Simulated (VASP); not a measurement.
A run of VASP 6.6.1 is set up as follows.

The input INCAR:

```
SYSTEM = TaO3
ALGO     = Normal         ! electronic algorithm
EDIFF    = 1E-6           ! SCF threshold, eV
ENCUT    = 520            ! plane-wave cutoff, eV
GGA      = PE             ! functional
ISIF     = 2              ! what is computed and relaxed
ISMEAR   = 0              ! smearing method
ISPIN    = 2              ! spin polarisation
IVDW     = 12             ! dispersion correction
LASPH    = .TRUE.         ! aspherical terms in the spheres
LCHARG   = .FALSE.        ! write CHGCAR
LMAXMIX  = 4              ! l up to which the mixer works
LORBIT   = 11             ! projections on sites
LREAL    = .FALSE.        ! projectors in reciprocal space
LWAVE    = .FALSE.        ! write WAVECAR
MAGMOM   = 0 0.35 0.35 0.35 ! initial moments
NBANDS   = 26             ! bands
NELM     = 150            ! most SCF steps
PREC     = Accurate       ! precision mode
SIGMA    = 0.1            ! smearing width, eV
```

File KPOINTS:

```
k-points
0
G
  10 10 10
  0 0 0
```

File POSCAR:

```
TaO3
1.0
    3.9449531114      0.0000000000      0.0000000000
    0.0000000000      3.9449531114      0.0000000000
    0.0000000000      0.0000000000      3.9449531114
Ta O
1 3
Direct
    0.5000000000      0.5000000000      0.5000000000
    0.0000000000      0.5000000000      0.5000000000
    0.5000000000      0.5000000000      0.0000000000
    0.5000000000      0.0000000000      0.5000000000
```

Potentials or basis: VASP PAW PBE potentials, release 64 (Ta_pv, O).

Launch:

```console
$ cat potpaw_PBE.64/Ta_pv/POTCAR potpaw_PBE.64/O/POTCAR > POTCAR
$ mpirun -np 1 vasp_std > vasp.out
```

(1) Estimate the pressure.

(2) Estimate the net moment.

(3) What does it give for the site moments?

(4) Estimate the dispersion energy per atom.

## Answers

(1) 0.5 GPa.

(2) 0.97 μB per cell.

(3) Ta -0.10; O +0.30 μB.

(4) -0.139 eV.

Caveat: pairwise dispersion overbinds metals, which lowers pressure and volume.

Run time: the PBE+D3(BJ) single point behind this (4 atoms in its input) needed 97 s (wall time) on one MPI rank of Intel Xeon Platinum 8488C (Sapphire Rapids). The host was shared with other jobs, which can slow a run.
